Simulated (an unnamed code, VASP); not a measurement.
# AlN: VASP beside the unnamed code, part 3 of 3

One calculation is typed for both programs; each brings its own data sets. How far apart do they land? The cell is taken from a series of runs on this material, whose earlier steps may have relaxed, scaled, displaced or heated it; both programs get it as it stands.

VASP 6.6.1 and the unnamed code.

So far: The starting structure; VASP: zone-centre phonons, PBE.

## 3. The unnamed code: zone-centre phonons, PBE

Level of this step: the unnamed code beside VASP: Kohn-Sham DFT, plane waves, PBE (unnamed code).

The unnamed code runs on its PAW soft_1 files.

The same cell, functional and mesh now go to the unnamed code, which takes its cutoff from its data sets.

The input, input.yaml:

```yaml
crystal:
  lattice:
    - [3.129771474, 0.0, 0.0]
    - [-1.564885737, 2.7104616045, 0.0]
    - [0.0, 0.0, 5.0173186261]
  atoms:
    - { symbol: "N", position: [0.3333333333, 0.6666666667, 0.3807710102] }
    - { symbol: "N", position: [0.6666666667, 0.3333333333, 0.8807710102] }
    - { symbol: Al, position: [0.3333333333, 0.6666666667, -0.0007710102] }
    - { symbol: Al, position: [0.6666666667, 0.3333333333, 0.4992289898] }
kpoints:
  mp_grid: { grid: [9, 9, 6] }
hamiltonian:
  xc: pbe
  pseudopotentials: { kind: paw, paw: { folder: soft_1 } }
scf:
  occupations: { method: fixed }
output:
  eigenvalues: true
phonons:
  method: dfpt
  dielectric: true
  rigid_motions: translations
  raman: true
```

On the command line:

```
dft run input.yaml --threads 4 --pin off --max-ram 16384MiB --backend cpu --events-out ev --progress --plain --runs-dir out
```

Numbers of over 12 decimals in the logs are rounded to 6 here.

Log:

```text
Engine: dft, aarch64-unknown-linux-gnu
Pseudopotentials: kind: paw
Pseudopotential: N, paw, valence charge 5, recommended cutoff 420 eV (normal), soft_1/N.paw
Pseudopotential: Al, paw, valence charge 3, recommended cutoff 420 eV (normal), soft_1/Al.paw
Functional definition: PBE
  parameter kappa = 0.804
  parameter beta = 0.066725
  exchange = pbe_x(kappa = kappa, mu = beta*pi^2/3)
  correlation = pbe_c(beta = beta)
Crystal: 4 atoms, lattice volume = 42.563 Å³
Basis set: ecut = 420 eV, 833 PW (Γ), exchange–correlation on 48×48×72 points (8 copies of the dense FFT grid, shifted against one another)
Bands: 12, of which v1, the nominal top of the filled ones, is band 8 counted from 1 (7 counted from 0)
Symmetry: 12 space group operations
k-points: 140 of 486 (irreducible under 2 space group operations, time reversal used)
Non-local potential: N, projectors of the file, l = 0: 2, l = 1: 2, l = 2: 1
Non-local potential: Al, projectors of the file, l = 0: 2, l = 1: 2, l = 2: 1
PAW form: soft (Blöchl's): semilocal exchange-correlation on the pseudo side does not see the compensation charge
PAW one-centre angular grid: N, 110 points (default); XC on 64 Gauss nodes
PAW one-centre angular grid: Al, 110 points (default); XC on 64 Gauss nodes
Initial density: superposition of atomic densities (chi_scale 0.1, normalization cell, long waves kept (reshape's long-wave potential 0.00 eV rms))
Initial wavefunctions: pseudopotential atomic-orbital guess
Functional: x = pbe(κ = 0.804, μ = 0.219515), c = pbe(β = 0.066725)
SCF iter   1: F=—  HF=-1851.337119 eV  |F-HF|=—  |Δ(HF+E_count)|=         —  Δρ=1.36e-1  dr2=9.67e0  ethr=3.10e-3  ⟨swp⟩=4.8  Hψ=8881  notcnv=0  defer=57
preconditioner: auto → none  [insulator: Δε(μ)=5.275 eV  Ē_g=14.096 eV  n_scr=2 (ndim 8)  ℏωp=22.8 eV  f_vac=0.000  ε∞_Penn≈3.6]
SCF iter   2: F=—  HF=-1848.952226 eV  |F-HF|=—  |Δ(HF+E_count)|=    2.38e0  Δρ=7.68e-2  dr2=1.51e0  ethr=3.10e-3  ⟨swp⟩=3.2  Hψ=5156  notcnv=0  defer=272
SCF iter   3: F=—  HF=-1848.531046 eV  |F-HF|=—  |Δ(HF+E_count)|=   4.21e-1  Δρ=2.31e-2  dr2=1.16e-1  ethr=3.10e-3  ⟨swp⟩=2.2  Hψ=4012  notcnv=0  defer=254
SCF iter   4: F=—  HF=-1848.519399 eV  |F-HF|=—  |Δ(HF+E_count)|=   1.16e-2  Δρ=1.39e-3  dr2=4.09e-4  ethr=7.28e-4  ⟨swp⟩=2.0  Hψ=2016  notcnv=0  defer=280
SCF iter   5: F=—  HF=-1848.519255 eV  |F-HF|=—  |Δ(HF+E_count)|=   1.45e-4  Δρ=3.78e-4  dr2=1.51e-5  ethr=2.56e-6  ⟨swp⟩=2.1  Hψ=2712  notcnv=0  defer=280
SCF iter   6: F=—  HF=-1848.519259 eV  |F-HF|=—  |Δ(HF+E_count)|=   4.22e-6  Δρ=2.81e-5  dr2=2.10e-7  ethr=9.47e-8  ⟨swp⟩=2.0  Hψ=2797  notcnv=0  defer=1
SCF iter   7: F=—  HF=-1848.519259 eV  |F-HF|=—  |Δ(HF+E_count)|=   4.09e-7  Δρ=2.84e-6  dr2=1.93e-9  ethr=1.31e-9  ⟨swp⟩=2.4  Hψ=2798  notcnv=0
SCF iter   8: F=—  HF=-1848.519259 eV  |F-HF|=—  |Δ(HF+E_count)|=   2.37e-9  Δρ=7.42e-7  dr2=1.88e-10  ethr=1.00e-12  ⟨swp⟩=7.2  Hψ=10601  notcnv=0
SCF iter   9: F=-1848.519259 eV  HF=-1848.519259 eV  |F-HF|=2.27e-13  |Δ(HF+E_count)|=  6.48e-11  Δρ=8.44e-8  dr2=2.04e-12  ethr=1.00e-12  ⟨swp⟩=5.0  Hψ=6668  notcnv=0
SCF 1 converged in 9 iterations: F = -1848.519259 eV  dr2 = 2.04e-12
  greatest PAW one-centre occupation: 0.788 electrons in one spin orbital (limit 2), on the N atom at site 1 (counted from 0), in its partial waves of l = 0
NSCF: frozen V_eff on 4 k-points
DFPT response loops at Γ: preconditioner auto → none (the input reference at scf.mixing.eps_inf says where Resta's filter doesn't serve); β = 0.50; Broyden in place of MSR1
── the response to a field inside a basis, on 10×10×6 k-points: an SCF that follows is theirs, and a resumed run solves both again ──
Bands: 9, of which v1, the nominal top of the filled ones, is band 8 counted from 1 (7 counted from 0)
k-points: 90
Initial density: handed on by an earlier stage of this run
Initial wavefunctions: pseudopotential atomic-orbital guess (no wavefunctions were taken with the density)
Eigensolver: Dense (90 Hₖ)
SCF iter   1: F=—  HF=-1848.519286 eV  |F-HF|=—  |Δ(HF+E_count)|=         —  Δρ=2.16e-4  dr2=2.90e-6  ethr=1.00e-1
preconditioner: auto → none  [insulator: Δε(μ)=4.247 eV  Ē_g=11.065 eV  n_scr=2 (ndim 8)  ℏωp=22.8 eV  f_vac=0.000  ε∞_Penn≈5.2]
SCF iter   2: F=—  HF=-1848.519290 eV  |F-HF|=—  |Δ(HF+E_count)|=   4.35e-6  Δρ=1.03e-4  dr2=8.41e-7  ethr=1.81e-8
SCF iter   3: F=—  HF=-1848.519292 eV  |F-HF|=—  |Δ(HF+E_count)|=   1.52e-6  Δρ=4.01e-5  dr2=1.92e-7  ethr=5.26e-9
SCF iter   4: F=—  HF=-1848.519292 eV  |F-HF|=—  |Δ(HF+E_count)|=   1.60e-7  Δρ=3.27e-6  dr2=1.24e-9  ethr=1.20e-9
SCF iter   5: F=-1848.519292 eV  HF=-1848.519292 eV  |F-HF|=4.55e-13  |Δ(HF+E_count)|=   1.90e-9  Δρ=1.52e-7  dr2=4.77e-12  ethr=7.72e-12
SCF 1 converged in 5 iterations: F = -1848.519292 eV  dr2 = 4.77e-12
  greatest PAW one-centre occupation: 0.788 electrons in one spin orbital (limit 2), on the N atom at site 0 (counted from 0), in its partial waves of l = 0
DFPT response loops at Γ: mixed as the last ones told, above
DFPT response loops at Γ: mixed as the last ones told, above
SCF converged after 9 iterations
Free energy (F): -1848.519259 eV
Harris-Foulkes:  -1848.519259 eV  (|F-HF|=2.27e-13)
Internal energy: -1848.519259 eV  (E = F + TS)
E sigma→0 (E₀):  -1848.519259 eV
Fermi energy:    6.940537 eV
--- Per-component energies (eV) ---
  E_band       = 27.818796
  E_kinetic    = 311.849873
  E_local      = -424.285326  (includes V_loc(G=0)·N_el)
  E_nonlocal   = 88.821681
  E_hartree    = 156.411250
  E_xc         = -197.684613
  E_vxc        = -213.437075  (∫ρ·V_xc dr)
  E_paw        = -1195.499741  (= ΣΔE_a)
  E_vpaw       = -47.954545  (= ΣTr[D̂ρ^β])
  E_aug_tail   = 0.001714  (compensation charges beyond the density's cutoff)
  E_ewald      = -588.134097
  E_smearing   = -0.000000  (= −TS)
  E_closure    = -0.000000  (closes the sum)
  Σ components = -1848.519259   (vs F -1848.519259, Δ=0.00e0)
--- Band table (eV; the first three rows and the last of 140) ---
  k-point 0: bands = [... 4 lower, 6.0988, 6.7376, 6.7376, 6.9405, 10.9788, 13.4577, 17.4008, 17.9756]
  k-point 1: bands = [... 4 lower, 6.1392, 6.3373, 6.6926, 6.6926, 11.4803, 13.5226, 17.2273, 17.9458]
  k-point 2: bands = [... 4 lower, 6.2516, 6.2516, 6.5710, 6.5710, 12.4400, 13.5782, 16.9513, 17.9333]
  k-point 139: bands = [... 4 lower, 4.4413, 4.4413, 5.8726, 5.8726, 13.4363, 13.4363, 16.1635, 16.1635]
--- Phonons (Γ-DFPT): 4 representative perturbations + reference, on 140 of 486 k-points (Σ response iterations 12) ---
  k mesh reduced under 2 symmetry operations, with k and −k counted as one. Each operation leaves every solved perturbation unchanged. A smaller set is not considered because the run solves the response to a homogeneous field
  ASR residual: 6.303e-4 → 0.000e0 eV/Å²; symmetrization residual: 2.710e-4 eV/Å²
  ASR residual per site (eV/Å²): 2.85e-4 2.85e-4 6.30e-4 6.30e-4
  Γ frequencies (cm⁻¹): 0.00 0.00 0.00 236.61 236.61 535.77 594.19 635.92 635.92 648.61 648.61 705.28
  ε∞ (high-frequency dielectric tensor):
        4.474769     0.000000     0.000000
        0.000000     4.474769    -0.000000
        0.000000    -0.000000     4.701929
  ε⁰ (static dielectric tensor: ions relaxed, cell fixed):
        8.282032    -0.000000     0.000000
       -0.000000     8.282032    -0.000000
        0.000000    -0.000000     9.830569
  ε⁰ − ε∞ (ionic part):
        3.807263    -0.000000     0.000000
       -0.000000     3.807263    -0.000000
        0.000000    -0.000000     5.128641
  softest optical mode at Γ: 236.61 cm⁻¹; the repairs (sum rule, projections) moved no ω² at Γ by more than (8.34 cm⁻¹)²
  Born effective charges Z* (e; rows j = field, columns β = displacement):
    site 0:
        -2.52729    0.00000   -0.00000
        -0.00000   -2.52729    0.00000
        -0.00000   -0.00000   -2.68712
    site 1:
        -2.52729   -0.00000   -0.00000
         0.00000   -2.52729    0.00000
        -0.00000    0.00000   -2.68712
    site 2:
         2.52729    0.00000    0.00000
        -0.00000    2.52729   -0.00000
         0.00000   -0.00000    2.68712
    site 3:
         2.52729    0.00000    0.00000
        -0.00000    2.52729   -0.00000
         0.00000   -0.00000    2.68712
  Z* charge neutrality: 2.248e-3 e pre-enforcement
  solved inside a basis spanned on kpoints, on 10×10×6 k-points transformed towards the longest dipole: ε∞ is read to err by 1.2e-2, Z* by 1.0e-2 e (field_mesh: kpoints solves on kpoints); Z* is corrected for what the basis lacks
  Raman tensors (in the event stream and the table raman_tensors.tsv): an entry may err by 2.4e-2 Å², one of the second-order susceptibility by 6.7e-2 pm/V (basis, points and sum rule); their sum over the sites missed zero by 4.179e-4 Å² ahead of its enforcement
  optical modes at Γ without the LO–TO term, one row a degenerate level:
      ω (cm⁻¹)  modes    IR ((D/Å)²/amu)  static Raman (Å⁴/amu)  depolarisation
        236.61      2             0.0000                 0.1516           0.750
        535.77      1             0.0000                 0.0000               —
        594.19      1            36.1342                25.8690           0.747
        635.92      2             0.0000                23.3714           0.750
        648.61      2            63.9267                12.0943           0.750
        705.28      1             0.0000                 0.0000               —
  optical modes at Γ + LO–TO along q̂ = [1.0000, 0.0000, 0.0000]:
      ω (cm⁻¹)  modes    IR ((D/Å)²/amu)  static Raman (Å⁴/amu)  depolarisation
        236.61      2             0.0000                 0.1516           0.750
        535.77      1             0.0000                 0.0000               —
        594.19      1            36.1342                25.8690           0.747
        635.92      2             0.0000                23.3714           0.750
        648.61      1            31.9633                 6.0471           0.750
        705.28      1             0.0000                 0.0000               —
        882.41      1            31.9633                 6.5009           0.750
  optical modes at Γ + LO–TO along q̂ = [0.0000, 1.0000, 0.0000]:
      ω (cm⁻¹)  modes    IR ((D/Å)²/amu)  static Raman (Å⁴/amu)  depolarisation
        236.61      2             0.0000                 0.1516           0.750
        535.77      1             0.0000                 0.0000               —
        594.19      1            36.1342                25.8690           0.747
        635.92      2             0.0000                23.3714           0.750
        648.61      1            31.9633                 6.0471           0.750
        705.28      1             0.0000                 0.0000               —
        882.41      1            31.9633                 6.5009           0.750
  optical modes at Γ + LO–TO along q̂ = [0.0000, 0.0000, 1.0000]:
      ω (cm⁻¹)  modes    IR ((D/Å)²/amu)  static Raman (Å⁴/amu)  depolarisation
        236.61      2             0.0000                 0.1516           0.750
        535.77      1             0.0000                 0.0000               —
        635.92      2             0.0000                23.3714           0.750
        648.61      2            63.9267                12.0943           0.750
        705.28      1             0.0000                 0.0000               —
        859.16      1            36.1342                13.7575           0.618
```

Wall time 2.1 min (4 threads of Arm Neoverse N1, shared host); peak memory 0.9 GiB.

The column dr2 measures how far the density is from self-consistency, as an energy; F and HF (Harris–Foulkes) agree once it is small.

## 4. Differences

Known differences besides the potentials themselves: fixed occupations in the unnamed code, narrow Gaussian smearing in VASP; VASP's response is taken on the typed mesh, the unnamed code refines its own for the field response alone; the cutoff is 420 eV in the unnamed code and 600 eV in VASP. Total energies have different zeros and are not compared.

Both answers:

```tsv
quantity	unnamed code	VASP	difference
ε∞ xx	4.47	4.47	+0.04 %
ε∞ yy	4.47	4.47	+0.04 %
ε∞ zz	4.70	4.69	+0.19 %
Born charge of N1 (mean of the diagonal) (e)	-2.58	-2.57	-0.01
Born charge of Al3 (mean of the diagonal) (e)	2.58	2.57	+0.01
optical mode 1 to 2 (cm⁻¹)	236.6	237.2	-0.24 %
optical mode 3 (cm⁻¹)	535.8	535.8	+0.00 %
optical mode 4 (cm⁻¹)	594.2	594.9	-0.13 %
optical mode 5 to 6 (cm⁻¹)	635.9	637.1	-0.18 %
optical mode 7 to 8 (cm⁻¹)	648.6	649.5	-0.14 %
optical mode 9 (cm⁻¹)	705.3	707.0	-0.25 %
```

Modes are paired by rising frequency, not by their patterns, so a pair may set unlike modes beside each other; they are those without the splitting of longitudinal modes.

## 5. Outcome

| Property | Result |
| --- | --- |
| r.m.s. difference of the optical zone-centre modes, each program's sorted by frequency (zone-centre phonons, PBE) | 0.98 cm⁻¹ |

In words: The r.m.s. difference of the optical zone-centre modes, each program's sorted by frequency is 0.98 cm⁻¹ (zone-centre phonons, PBE). How closely two codes agree says nothing of how well the functional describes the real material.

[Lines on the potential files, build, host, timing and source positions are cut from VASP's logs without a mark.]

[Logs are printed without paths, hosts, clocks, repeated set-up lines and the standing remarks that a program may print on its own settings, such as how far it seeks lower states.]

[Hosts, paths, dates, database ids (printed as entryN), source tags and the programs' standing remarks are cut or masked in the printed files.]

[VASP runs that did not converge can be left out without a line of their own.]
